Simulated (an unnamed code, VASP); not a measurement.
# Cr (Chromium) in two plane-wave programs

One calculation is typed for both programs; each brings its own data sets and cutoff. How far apart do they land? The cell comes out of the VASP series on this material, whose earlier steps may have relaxed, scaled or displaced it; both programs get it as it stands.

Calculated with the unnamed code; plane waves, with VASP 6.6.1 beside it; relaxation of cell and atoms at PBEsol.

## Step 1: The structure

It takes space group Im-3m (No. 229, cubic). Conventional cell: a = 2.811 Å, b = 2.811 Å, c = 2.811 Å, α = 90.00°, β = 90.00°, γ = 90.00°. Cr has 8 Cr at 2.43 Å nearest.

Structure file:

```cif
data_structure
_symmetry_space_group_name_H-M 'P 1'
_symmetry_Int_Tables_number 1
_cell_length_a 2.4341
_cell_length_b 2.4341
_cell_length_c 4.8692
_cell_angle_alpha 109.470
_cell_angle_beta 109.470
_cell_angle_gamma 109.465
_cell_volume 22.21
loop_
_atom_site_label
_atom_site_type_symbol
_atom_site_fract_x
_atom_site_fract_y
_atom_site_fract_z
_atom_site_occupancy
Cr1 Cr 0.00000 0.00000 0.00000 1
Cr2 Cr 0.00000 0.00000 0.50000 1
```

## Step 2: unnamed code: relaxation of cell and atoms, PBEsol

The unnamed code runs on its default PAW (the set named soft_2) files.

The relaxed volume is the usual yardstick between codes: its relative difference is about their pressure difference at one cell divided by the bulk modulus.

input.yaml reads:

```yaml
crystal:
  lattice:
    - [-1.4052883704, 1.4052883704, 1.4054373686]
    - [1.4052883704, -1.4052883704, 1.4054373686]
    - [2.8114050756, 2.8114050756, -2.8108747372]
  atoms:
    - { symbol: Cr, position: [0.0, 0.0, 0.0], spin: 3.0 }
    - { symbol: Cr, position: [0.0, 0.0, 0.5], spin: -3.0 }
hamiltonian:
  xc: pbesol
  pseudopotentials: { kind: paw }
magnetization:
  spin_polarized: true
kpoints:
  mp_grid: { grid: [22, 22, 22] }
scf:
  occupations: { method: methfessel_paxton, width: 0.15 }
relax:
  f_tol: 0.01
  max_steps: 60
  cell: { stress_tol: 0.05 }
output:
  forces: true
  stress: true
```

Launch:

```sh
$ dft run input.yaml --threads 4 --pin off --max-ram 9216MiB --backend cpu --events-out ev --progress --plain --runs-dir out
```

Numbers of over 12 decimals in the logs are rounded to 6 here.

The log of the run:

```text
Engine: dft, x86_64-unknown-linux-gnu
Pseudopotentials: kind: paw
Pseudopotential: Cr, paw, valence charge 14, recommended cutoff 420 eV (normal), Cr.paw
Functional definition: PBEsol
  exchange = pbesol_x
  correlation = pbesol_c
Crystal: 2 atoms, lattice volume = 22.211 Å³
Basis set: ecut = 420 eV, 439 PW (Γ), exchange–correlation on 36×36×72 points (8 copies of the dense FFT grid, shifted against one another)
Bands: 21, of which v1, the nominal top of the filled ones, is band 14 counted from 1 (13 counted from 0)
Symmetry: 8 space group operations
Space group: Cmmm (ITA 65), of the structure as read, at distance tolerance 2.8e-5 Å
Magnetic group: BNS 65.490 (UNI 588), of the structure as read, at distance tolerance 2.8e-5 Å
k-points: 1596 of 10648
Non-local potential: Cr, projectors of the file, l = 0: 3, l = 1: 2, l = 2: 3, l = 3: 1
PAW form: soft (Blöchl's): semilocal exchange-correlation on the pseudo side does not see the compensation charge
PAW frozen core: Cr, regenerated for the run's functional, and the local potential with it (the file was generated under x = pbe(κ = 0.804, μ = 0.219515), c = pbe(β = 0.066725))
PAW one-centre angular grid: Cr, 590 points (default); XC on 64 Gauss nodes
Initial density: superposition of atomic densities (chi_scale 0.1, normalization cell)
Starting moments: Σ|m| = 6 μB on 2 of 2 sites
Starting magnetic order: antiferromagnet; a translation exchanges its spin sublattices: spin-degenerate at every k-point
Initial wavefunctions: pseudopotential atomic-orbital guess
Functional: x = pbesol(κ = 0.804, μ = 0.123457), c = pbesol(β = 0.046)
SCF iter   1: F=—  HF=-6700.742265 eV  |F-HF|=—  |Δ(HF+E_count)|=         —  Δρ=1.45e-1 (↑1.45e-1 ↓1.45e-1)  dr2=9.25e0  dr2_m=1.66e0  M=0.000 μB ∫|m|=3.470 μB  β_m=0.30  ethr=3.10e-3  ⟨swp⟩=4.1  Hψ=116775  notcnv=0
Mixer restart at iter 1: flushing history
preconditioner: auto → none  [metal: Δε(μ)=0.002 eV  Ē_g=7.842 eV  σ=0.150 eV  W_gap=0.01  n_scr=6 (ndim 8)  ℏωp=27.3 eV  f_vac=0.000  D(μ)=1.17/eV (n_scr^D=6)  sad-step TF]
SCF iter   2: F=—  HF=-6698.074885 eV  |F-HF|=—  |Δ(HF+E_count)|=    2.67e0  Δρ=8.84e-2 (↑8.84e-2 ↓8.84e-2)  dr2=3.10e0  dr2_m=7.61e-1  M=0.000 μB ∫|m|=3.413 μB  β_m=0.50  ethr=3.10e-3  ⟨swp⟩=2.2  Hψ=73710  notcnv=0  defer=1999
SCF iter   3: F=—  HF=-6697.481309 eV  |F-HF|=—  |Δ(HF+E_count)|=   5.94e-1  Δρ=3.57e-2 (↑3.57e-2 ↓3.57e-2)  dr2=4.87e-2  dr2_m=2.36e-1  M=0.000 μB ∫|m|=2.892 μB  β_m=0.75  ethr=3.10e-3  ⟨swp⟩=2.4  Hψ=63262  notcnv=0  defer=1999
SCF iter   4: F=—  HF=-6698.690908 eV  |F-HF|=—  |Δ(HF+E_count)|=         —  Δρ=9.97e-2 (↑9.97e-2 ↓9.97e-2)  dr2=1.24e-1  dr2_m=1.98e0  M=0.000 μB ∫|m|=0.720 μB  β_m=0.75  ethr=1.74e-4  ⟨swp⟩=2.0  Hψ=74549  notcnv=0  defer=2054
Mixer restart at iter 4: flushing history
SCF iter   5: F=—  HF=-6698.491587 eV  |F-HF|=—  |Δ(HF+E_count)|=   1.99e-1  Δρ=4.26e-2 (↑4.26e-2 ↓4.26e-2)  dr2=2.05e-1  dr2_m=3.02e-1  M=0.000 μB ∫|m|=0.424 μB  β_m=0.88  ethr=1.74e-4  ⟨swp⟩=2.5  Hψ=66349  notcnv=0  defer=2054
SCF iter   6: F=—  HF=-6698.883658 eV  |F-HF|=—  |Δ(HF+E_count)|=   3.92e-1  Δρ=4.67e-2 (↑4.67e-2 ↓4.67e-2)  dr2=1.21e0  dr2_m=4.24e-2  M=0.000 μB ∫|m|=0.096 μB  β_m=0.64  ethr=1.74e-4  ⟨swp⟩=2.2  Hψ=78314  notcnv=0  defer=1956
SCF iter   7: F=—  HF=-6698.394317 eV  |F-HF|=—  |Δ(HF+E_count)|=   4.89e-1  Δρ=4.17e-3 (↑4.17e-3 ↓4.17e-3)  dr2=8.83e-5  dr2_m=3.50e-3  M=0.000 μB ∫|m|=0.048 μB  β_m=0.82  ethr=1.74e-4  ⟨swp⟩=2.6  Hψ=74656  notcnv=0  defer=2014
SCF iter   8: F=—  HF=-6698.394133 eV  |F-HF|=—  |Δ(HF+E_count)|=   1.84e-4  Δρ=2.36e-4 (↑2.36e-4 ↓2.36e-4)  dr2=2.22e-6  dr2_m=9.48e-6  M=0.000 μB ∫|m|=0.003 μB  β_m=0.91  ethr=3.15e-7  ⟨swp⟩=2.0  Hψ=62472  notcnv=0  defer=2009
SCF iter   9: F=—  HF=-6698.394138 eV  |F-HF|=—  |Δ(HF+E_count)|=   4.68e-6  Δρ=7.10e-5 (↑7.10e-5 ↓7.10e-5)  dr2=1.09e-6  dr2_m=6.69e-7  M=0.000 μB ∫|m|=0.001 μB  β_m=0.93  ethr=7.94e-9  ⟨swp⟩=2.0  Hψ=56147  notcnv=0  defer=2009
SCF iter  10: F=—  HF=-6698.385959 eV  |F-HF|=—  |Δ(HF+E_count)|=         —  Δρ=1.07e-4 (↑1.07e-4 ↓1.07e-4)  dr2=4.53e-6  dr2_m=2.19e-9  M=0.000 μB ∫|m|=0.000 μB  β_m=0.93  ethr=3.89e-9  ⟨swp⟩=3.0  Hψ=58080  notcnv=0  defer=2009
Mixer restart at iter 10: flushing history
iteration 10: the input's own smearing fills from here on; a Gaussian of 0.15 eV has filled iterations ahead of it
SCF iter  11: F=—  HF=-6698.385960 eV  |F-HF|=—  |Δ(HF+E_count)|=   1.19e-6  S|Δr|=    0.00e0  Δρ=1.15e-4 (↑1.15e-4 ↓1.15e-4)  dr2=8.13e-6  dr2_m=4.44e-10  M=0.000 μB ∫|m|=0.000 μB  β_m=0.70  ethr=3.89e-9  ⟨swp⟩=2.5  Hψ=55985  notcnv=0  defer=2009
SCF iter  12: F=—  HF=-6698.385958 eV  |F-HF|=—  |Δ(HF+E_count)|=   2.51e-6  S|Δr|=    0.00e0  Δρ=2.81e-5 (↑2.81e-5 ↓2.81e-5)  dr2=4.56e-7  dr2_m=4.03e-10  M=0.000 μB ∫|m|=0.000 μB  β_m=0.63  ethr=3.89e-9  ⟨swp⟩=2.1  Hψ=54759  notcnv=0  defer=2009
SCF iter  13: F=—  HF=-6698.385958 eV  |F-HF|=—  |Δ(HF+E_count)|=   1.35e-7  S|Δr|=    0.00e0  Δρ=4.34e-6 (↑4.34e-6 ↓4.34e-6)  dr2=8.05e-9  dr2_m=1.77e-10  M=0.000 μB ∫|m|=0.000 μB  β_m=0.66  ethr=3.57e-10  ⟨swp⟩=3.9  Hψ=90755  notcnv=0
SCF iter  14: F=—  HF=-6698.385958 eV  |F-HF|=—  |Δ(HF+E_count)|=   2.23e-9  S|Δr|=    0.00e0  Δρ=6.98e-7 (↑6.98e-7 ↓6.98e-7)  dr2=5.30e-11  dr2_m=7.48e-11  M=0.000 μB ∫|m|=0.000 μB  β_m=0.83  ethr=2.88e-11  ⟨swp⟩=3.0  Hψ=69824  notcnv=0
SCF iter  15: F=-6698.385958 eV  HF=-6698.385958 eV  |F-HF|=1.82e-12  |Δ(HF+E_count)|=  4.09e-11  S|Δr|=    0.00e0  Δρ=1.57e-7 (↑1.57e-7 ↓1.57e-7)  dr2=2.05e-13  dr2_m=4.88e-12  M=0.000 μB ∫|m|=0.000 μB  ethr=1.00e-12  ⟨swp⟩=2.0  Hψ=62072  notcnv=0
WARN: the starting moments were not kept: the SCF closed with an absolute magnetisation of 5.0e-6 μB, where they sum to 6 μB in size (2 sites). That is at most 0.1 of that sum. Measured as dr2_m measures the in/out step, that magnetisation stands 1.3e-11 eV from none, at or under the dr2_threshold of 1.0e-7 eV: it is no larger than a step whose dr2_m would equal this threshold. The system may hold no moment; this SCF [...]
SCF 1 converged in 15 iterations: F = -6698.385958 eV  dr2 = 2.05e-13
  greatest PAW one-centre occupation: 1.000 electrons in one spin orbital (limit 2), on the Cr atom at site 1 (counted from 0), in its partial waves of l = 0
relax step   1: F+E_penalty+E_count = -6698.38595755 eV  Δ(F+E_penalty+E_count) = +0.000e0 eV  max|allowed force component| = 0.000e0 eV/Å  Δτ_max = 0.0000 Å  P = +1.056 GPa  Ω = 22.211 Å³  (15 SCF iters, dr2 threshold 1.00e-7 eV, accepted)
[...]
relax step   2: F+E_penalty+E_count = -6698.38617609 eV  Δ(F+E_penalty+E_count) = -2.185e-4 eV  max|allowed force component| = 2.800e-45 eV/Å  Δτ_max = 0.0000 Å  P = +0.227 GPa  Ω = 22.275 Å³  energy of the carried Pulay correction = -3.960e-5 eV  (7 SCF iters, dr2 threshold 2.00e-7 eV, accepted)
[...]
relax step   3: F+E_penalty+E_count = -6698.38617816 eV  Δ(F+E_penalty+E_count) = -2.062e-6 eV  max|allowed force component| = 3.499e-46 eV/Å  Δτ_max = 0.0000 Å  P = +0.001 GPa  Ω = 22.293 Å³  energy of the carried Pulay correction = -5.051e-5 eV  (6 SCF iters, dr2 threshold 1.59e-7 eV, accepted)
[...]
relax step   4: F+E_penalty+E_count = -6698.38622848 eV  Δ(F+E_penalty+E_count) = -5.033e-5 eV  max|allowed force component| = 0.000e0 eV/Å  Δτ_max = 0.0000 Å  P = +0.005 GPa  Ω = 22.293 Å³  stress off target by 2.07e-2 GPa  SCF on the basis re-selected at this cell (its energy is not comparable with the rows above)  (4 SCF iters)
basis re-selected at this cell: Δ(F+E_penalty+E_count) = -5.033e-5 eV, ΔP = +0.004 GPa vs the last step (what re-selecting the basis moved, of the pressure what is left beyond the Pulay correction that the steps carried, after the strain that the cell walked since its last selection, with what the two solves' SCF thresholds leave and, on support functions, any second-order correction that the steps lacked; it is no measure of the basis error at this ecutwfc). This SCF's stress stands 2.07e-2 GPa from its target on what of the cell is left free (relax.cell.stress_tol is 5.00e-2 GPa) and its largest allowed force component is 0.00e0 eV/Å (relax.f_tol is 1.00e-2 eV/Å): [rest of the remark cut]
SCF converged after 4 iterations
Stability not checked: this state was not tested for a lower state beside it, because cold or Methfessel-Paxton smearing, or corrected tetrahedra, fill the levels in a way that the test cannot read (fill_not_monotonic; see scf.lower_state_search)
Magnetization: 0.0000 μB (14.0000 up, 14.0000 down)
Absolute magnetization: 0.0000 μB (∫|ρ↑−ρ↓|, with the PAW one-centre terms)
Spin contamination: 0.0000 ħ² per cell (⟨S²⟩ above its minimum at these occupations)
Per-site moments (μB) at R_I (Å): [(3.413020173110351e-6, 1.005244), (-3.413020173110351e-6, 1.005244)]
Free energy (F): -6698.386228 eV
Harris-Foulkes:  -6698.386228 eV  (|F-HF|=2.73e-12)
Internal energy: -6698.385057 eV  (E = F + TS)
E sigma→0 (E₀):  -6698.385936 eV
Entropy (-TS):   -0.001171 eV (-0.586 meV/atom)
Fermi energy:    20.127658 eV
--- Per-component energies (eV) ---
  E_band       = -268.705880
  E_kinetic    = 688.943464
  E_local      = -2287.587126  (includes V_loc(G=0)·N_el)
  E_nonlocal   = 160.181408
  E_hartree    = 1002.683083
  E_xc         = -279.315462
  E_vxc        = -357.956559  (∫ρ·V_xc dr)
  E_paw        = -2334.148357  (= ΣΔE_a)
  E_vpaw       = -477.653974  (= ΣTr[D̂ρ^β])
  E_aug_tail   = 0.000737  (compensation charges beyond the density's cutoff)
  E_ewald      = -3649.462803
  E_core_change = 0.319999  (= ΣΔE_core)
  E_smearing   = -0.001171  (= −TS)
  E_closure    = -0.000000  (closes the sum)
  Σ components = -6698.386228   (vs F -6698.386228, Δ=0.00e0)
--- Forces (eV/Å), atoms counted from 1 ---
  atom   1  Cr    -0.00000000    -0.00000000     0.00000000
  atom   2  Cr     0.00000000     0.00000000     0.00000000
  max |Σ_I F_I| component: 2.52e-29 eV/Å
--- Stress (GPa, compression-positive) ---
        0.005629       0.015083       0.000000
        0.015083       0.005629      -0.000000
        0.000000       0.000000       0.003437
  P = ⅓ Tr σ = 0.0049 GPa (0.049 kbar)
--- Relaxed structure (3 steps of the walk, 3 accepted, 1 SCFs on fresh bases) ---
  F+E_penalty+E_count = -6698.38622848 eV   max|allowed force component| = 0.000e0 eV/Å   (the final SCF, on the basis selected at the relaxed cell)
  cell:  # Å, volume = 22.2929 Å³
    - [-1.406886, 1.406886, 1.407156]
    - [1.406886, -1.406886, 1.407156]
    - [2.815174, 2.815174, -2.814312]
  atoms:
    - { symbol: Cr, position: [0.0, 0.0, 0.0] }
    - { symbol: Cr, position: [0.0, 0.0, 0.5] }
```

Run time: 34 s. Hardware: 4 threads of INTEL XEON PLATINUM 8581C at 2.30GHz (Emerald Rapids), shared host; peak memory 1.3 GiB; 2 min of CPU time.

(Continued in part 2 of 2.)

[Lines on the potential files, build, host, timing and source positions are cut from VASP's logs without a mark.]

[Logs are printed without paths, hosts, clocks, repeated set-up lines and the standing remarks that a program may print on its own settings, such as how far it seeks lower states.]

[Hosts, paths, dates, database ids (printed as entryN), source tags and the programs' standing remarks are cut or masked in the printed files.]
